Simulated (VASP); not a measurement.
# K2YTlF6 (I4/m) in VASP: single point with PBEsol

Aim: the single point of K2YTlF6 with PBEsol.

All numbers are computed with VASP 6.6.1; they aren't measurements. Logs are shortened: lines on timing, memory, paths and dates and some standing lists are left out, and cuts for length are marked.

## 1. The cell of the first run

Symmetry: I4/m, No. 87, tetragonal system. Conventional cell: a = 6.458 Å, b = 6.458 Å, c = 9.450 Å, α = 90.00°, β = 90.00°, γ = 90.00°. Within 3.7 Å of K (site symmetry -4) lie 8 F at 2.78 to 3.24 Å. Within 2.8 Å of Y (site symmetry 4/m) lie 6 F at 2.15 to 2.16 Å. Within 3.4 Å of Tl (site symmetry 4/m) lie 6 F at 2.57 to 2.71 Å. Within 2.9 Å of F (site symmetry m) lie 1 Y at 2.16 Å and 1 Tl at 2.71 Å and 2 K at 2.78 Å. F (site symmetry 4) has 1 Y at 2.15 Å and 1 Tl at 2.57 Å within 2.8 Å.

## 2. Single point, PBEsol (mode 1 (-108.1 1/cm) frozen in at 0.15 Å, then relaxed in part)

INCAR reads:

```
PREC = Accurate ; ENCUT = 520
EDIFF = 1E-7 ; ISMEAR = 0
SIGMA = 0.05 ; LREAL = False
LASPH = True ; NELM = 100
ALGO = Normal ; ISIF = 2
LWAVE = False ; LCHARG = False
GGA = PS ; NBANDS = 53
```

KPOINTS reads:

```
regular mesh
0
Gamma
  4 4 4
```

POSCAR reads:

```
K2YTlF6
1.0
    0.0000000000      4.5664926348      4.7252296757
    4.5664926348      0.0000000000      4.7252296757
    4.5664926348      4.5664926348      0.0000000000
K Y Tl F
2 1 1 6
Direct
    0.7500000000      0.7500000000      0.7500000000
    0.2500000000      0.2500000000      0.2500000000
    0.0000000000      0.0000000000      0.0000000000
    0.5000000000      0.5000000000      0.5000000000
    0.6894373952      0.3105626048      0.1249407226
    0.2276153051      0.2276153051      0.7723846949
    0.3105626048      0.6894373952      0.8750592774
    0.1249407226      0.8750592774      0.3105626048
    0.8750592774      0.1249407226      0.6894373952
    0.7723846949      0.7723846949      0.2276153051
```

Potentials or basis: VASP PAW PBE potentials, release 64 (K_sv, Y_sv, Tl_d, F).

Command:

```bash
> cat potpaw_PBE.64/K_sv/POTCAR potpaw_PBE.64/Y_sv/POTCAR potpaw_PBE.64/Tl_d/POTCAR potpaw_PBE.64/F/POTCAR > POTCAR
> mpirun -np 1 vasp_std > vasp.out
```

OUTCAR:

```text
PREC = Accurate
   ENCUT = 520
   EDIFF = 1E-7
   ISMEAR = 0
   LREAL = False
   LASPH = True
   NELM = 100
   ISIF = 2
   GGA = PS

 ion  position               nearest neighbor table
   1  0.750  0.750  0.750-   5 2.78   7 2.78   8 2.78   9 2.78   3 4.00   3 4.00   3 4.00   3 4.00

   2  0.250  0.250  0.250-   5 2.78   7 2.78   8 2.78   9 2.78   3 4.00   3 4.00   3 4.00   3 4.00

   3  0.000  0.000  0.000-   6 2.15  10 2.15   7 2.16   8 2.16   9 2.16   5 2.16   1 4.00   2 4.00
                             1 4.00   1 4.00   1 4.00   2 4.00   2 4.00   2 4.00
   4  0.500  0.500  0.500-   6 2.57  10 2.57   7 2.71   8 2.71   9 2.71   5 2.71
   5  0.689  0.311  0.125-   3 2.16   4 2.71   1 2.78   2 2.78
   6  0.228  0.228  0.772-   3 2.15   4 2.57
   7  0.311  0.689  0.875-   3 2.16   4 2.71   1 2.78   2 2.78
   8  0.125  0.875  0.311-   3 2.16   4 2.71   1 2.78   2 2.78
   9  0.875  0.125  0.689-   3 2.16   4 2.71   1 2.78   2 2.78
  10  0.772  0.772  0.228-   3 2.15   4 2.57

  LATTYP: Found a body centered tetragonal cell.
 ALAT       =     6.4579958166
 C/A-ratio  =     1.4633734087

  Lattice vectors:

 A1 = (  -4.5664926348,   0.0000000000,   4.7252296757)
 A2 = (   4.5664926348,   0.0000000000,   4.7252296757)
 A3 = (   0.0000000000,   4.5664926348,  -4.7252296757)

Analysis of symmetry for initial positions (statically):
=====================================================================
 Subroutine PRICEL returns:
 Original cell was already a primitive cell.

 Routine SETGRP: Setting up the symmetry group for a
 body centered tetragonal supercell.

 Subroutine GETGRP returns: Found  8 space group operations
 (whereof  8 operations were pure point group operations)
 out of a pool of 16 trial point group operations.

The static configuration has the point symmetry C_4h.

Analysis of symmetry for dynamics (positions and initial velocities):
=====================================================================
 Subroutine PRICEL returns:
 Original cell was already a primitive cell.

 Routine SETGRP: Setting up the symmetry group for a
 body centered tetragonal supercell.

 Subroutine GETGRP returns: Found  8 space group operations
 (whereof  8 operations were pure point group operations)
 out of a pool of 16 trial point group operations.

The dynamic configuration has the point symmetry C_4h.

[... 108 lines left out ...]
   NFREE  =      0    steps in history (QN), initial steepest desc. (CG)
   ISIF   =      2    stress and relaxation
   ISYM   =      2    0-nonsym 1-usesym 2-fastsym
   POTIM  = 0.5000    time-step for ionic-motion
   TEBEG  =    0.0;   TEEND  =   0.0 temperature during run
   PSTRESS=    0.0 pullay stress
   NELECT =      84.0000    total number of electrons
   NUPDOWN=      -1.0000    fix difference up-down
   EMIN   =  10.00;   EMAX   =-10.00  energy-range for DOS
   EFERMI =   0.00;   METHOD = LEGACY
   ISMEAR =     0;   SIGMA  =   0.05  broadening in eV -4-tet -1-fermi 0-gaus
   EFERMI_NEDOS =   21; number of points for ismear=-14 and -15
   IALGO  =     38    algorithm
   IMIX   =      4    mixing-type and parameters
     AMIX     =   0.40;   BMIX     =  1.00
     AMIX_MAG =   1.60;   BMIX_MAG =  1.00
  volume/ion in A,a.u.               =      19.71       132.99
  Fermi-wavevector in a.u.,A,eV,Ry     =   1.232050  2.328238 20.652936  1.517948
  Thomas-Fermi vector in A             =   2.366836
   LORBIT       =      0    0 simple, 1 ext, 2 COOP (PROOUT), +10 PAW based schemes
   GGA     = PS    functional components
   LHFCALC =     F    Hartree Fock is set to
   AEXX    =    0.0000 exact exchange contribution
   IVDW    =     0    specifies the selected vdW correction
   LEPSILON=     F    determine dielectric tensor
   LRPA    =     F    only Hartree local field effects (RPA)
 non-spin polarized calculation
 Gauss-broadening in eV      SIGMA  =   0.05
  energy-cutoff  :      520.00
  volume of cell :      197.07
 maximum number of plane-waves:      5330
 NGX is ok and might be reduce to    50
   NGX = 25   NGY = 25   NGZ = 25

 number of electron      84.0000003 magnetization

 Free energy of the ion-electron system (eV)
  ---------------------------------------------------
  ext. energy  EPLUGINS =         0.00000000
  ---------------------------------------------------
  free energy    TOTEN  =       -54.09643507 eV

  energy without entropy =      -54.09643507  energy(sigma->0) =      -54.09643507

 E-fermi :  -0.3571     XC(G=0):  -8.5635

 val. band max:       -0.7071426884   @ k =   0.5000   0.0000   0.0000
 cond. band min:       4.0394846833   @ k =   0.5000   0.0000   0.0000
 fundamental gap:      4.7466273718
 Fermi energy:        -0.3571007871

 k-point     1 :       0.0000    0.0000    0.0000
  band No.  band energies     occupation
      1     -40.2112      2.00000
      2     -28.6681      2.00000
      3     -28.6592      2.00000
      4     -22.6475      2.00000
      5     -22.3979      2.00000
      6     -22.3979      2.00000
[... 773 lines left out ...]
     52       7.7270      0.00000
     53       8.6421      0.00000

------------------------ aborting loop because EDIFF is reached ----------------------------------------

  FORCE on cell =-STRESS in cart. coord.  units (eV):
  Direction    XX          YY          ZZ          XY          YZ          ZX
  --------------------------------------------------------------------------------------
  -------------------------------------------------------------------------------------
  Total       -0.1988724     -0.1988724     -0.0751458     -0.0000000      0.0000000      0.0000000
  in kB       -1.6168383     -1.6168383     -0.6109373     -0.0000000      0.0000000      0.0000000
  external PRESSURE =      -1.2815380 kB  Pullay stress =       0.0000000 kB

 VOLUME and BASIS-vectors are now :
 -----------------------------------------------------------------------------
  energy-cutoff  :      520.00
  volume of cell :      197.07
      direct lattice vectors                 reciprocal lattice vectors
     0.000000000  4.566492635  4.725229676    -0.109493224  0.109493224  0.105814962
     4.566492635  0.000000000  4.725229676     0.109493224 -0.109493224  0.105814962
     4.566492635  4.566492635  0.000000000     0.109493224  0.109493224 -0.105814962

 POSITION                                       TOTAL-FORCE (eV/Angst)
 -----------------------------------------------------------------------------------
      6.84974      6.84974      7.08784         0.000000      0.000000      0.000000
      2.28325      2.28325      2.36261         0.000000      0.000000     -0.000000
      0.00000      0.00000      0.00000         0.000000      0.000000     -0.000000
      4.56649      4.56649      4.72523         0.000000      0.000000      0.000000
      1.98872      3.71885      4.72523         0.014391      0.005646      0.000000
      4.56649      4.56649      2.15107         0.000000      0.000000      0.012925
      7.14426      5.41413      4.72523        -0.014391     -0.005646      0.000000
      5.41413      1.98872      4.72523        -0.005646      0.014391      0.000000
      3.71885      7.14426      4.72523         0.005646     -0.014391      0.000000
      4.56649      4.56649      7.29939         0.000000      0.000000     -0.012925
 -----------------------------------------------------------------------------------
    total drift:                                0.000000      0.000000     -0.000000

  FREE ENERGIE OF THE ION-ELECTRON SYSTEM (eV)
  ---------------------------------------------------
  free  energy   TOTEN  =       -54.0964350675 eV

  energy  without entropy=      -54.0964350675  energy(sigma->0) =      -54.09643507
```

OSZICAR:

```text
N       E                     dE             d eps       ncg     rms          rms(c)
DAV:   1     0.687056302613E+03    0.68706E+03   -0.45057E+04  1484   0.152E+03
DAV:   2    -0.927248857287E+01   -0.69633E+03   -0.67873E+03  1815   0.399E+02
DAV:   3    -0.578671868338E+02   -0.48595E+02   -0.48399E+02  1840   0.101E+02
DAV:   4    -0.601654243166E+02   -0.22982E+01   -0.22938E+01  2344   0.160E+01
DAV:   5    -0.602054965989E+02   -0.40072E-01   -0.40065E-01  1888   0.226E+00    0.406E+01
DAV:   6    -0.541906565920E+02    0.60148E+01   -0.24264E+01  1609   0.245E+01    0.330E+01
DAV:   7    -0.541287729597E+02    0.61884E-01   -0.22926E+00  1928   0.602E+00    0.198E+01
DAV:   8    -0.541025180271E+02    0.26255E-01   -0.35192E-01  1745   0.346E+00    0.312E+00
DAV:   9    -0.540917063569E+02    0.10812E-01   -0.93173E-02  1728   0.141E+00    0.410E-01
DAV:  10    -0.540945255858E+02   -0.28192E-02   -0.79734E-03  1905   0.466E-01    0.179E-01
DAV:  11    -0.540963543201E+02   -0.18287E-02   -0.30769E-03  1734   0.289E-01    0.166E-01
DAV:  12    -0.540964264735E+02   -0.72153E-04   -0.39713E-04  2011   0.932E-02    0.768E-02
DAV:  13    -0.540964289290E+02   -0.24555E-05   -0.24598E-05  2035   0.302E-02    0.458E-02
DAV:  14    -0.540964328185E+02   -0.38895E-05   -0.13772E-05  1771   0.193E-02    0.125E-02
DAV:  15    -0.540964348347E+02   -0.20162E-05   -0.75646E-06  1940   0.138E-02    0.699E-03
DAV:  16    -0.540964350228E+02   -0.18809E-06   -0.58631E-07  1800   0.451E-03    0.260E-03
DAV:  17    -0.540964350675E+02   -0.44758E-07   -0.12221E-07  1118   0.184E-03
   1 F= -.54096435E+02 E0= -.54096435E+02  d E =-.913587E-24
```

stdout:

```text
POSCAR found type information on POSCAR K Y TlF
 POSCAR found :  4 types and      10 ions
 scaLAPACK will be used
 -----------------------------------------------------------------------------
|                                                                             |
|                                                                             |
|     You enforced a specific xc type in the INCAR file but a different       |
|     I HOPE YOU KNOW WHAT YOU ARE DOING!                                     |
|                                                                             |
 -----------------------------------------------------------------------------

 LDA part: xc-table for (Slater+PW92), standard interpolation
 POSCAR, INCAR and KPOINTS ok, starting setup
 FFT: planning ... GRIDC
 FFT: planning ... GRID_SOFT
 FFT: planning ... GRID
 WAVECAR not read
 entering main loop
```

Run time: 2.4 min. Hardware: 1 thread of Intel Xeon 6975P-C (Granite Rapids), shared host; peak memory 0.43 GiB.

Results:

- Free energy: -54.0964 eV
- Pressure: -0.1 GPa
- Largest force: 0.015 eV/Å
- Band gap on the k mesh: 4.75 eV, direct

Forces in eV/Å, atoms in the order of the input:
```
K    0.000  0.000  0.000
K    0.000  0.000  0.000
Y    0.000  0.000  0.000
Tl   0.000  0.000  0.000
F    0.014  0.006  0.000
F    0.000  0.000  0.013
F   -0.014 -0.006  0.000
F   -0.006  0.014  0.000
F    0.006 -0.014  0.000
F    0.000  0.000 -0.013
```

Caveat: the cell differs from its parent crystal (mode 1 (-108.1 1/cm) frozen in at 0.15 Å, then relaxed in part); the PAW data sets were made with another functional, which shifts forces and pressure a little; spin-orbit coupling is left out, which moves the levels of the heavy elements. A k mesh can miss the band edges.
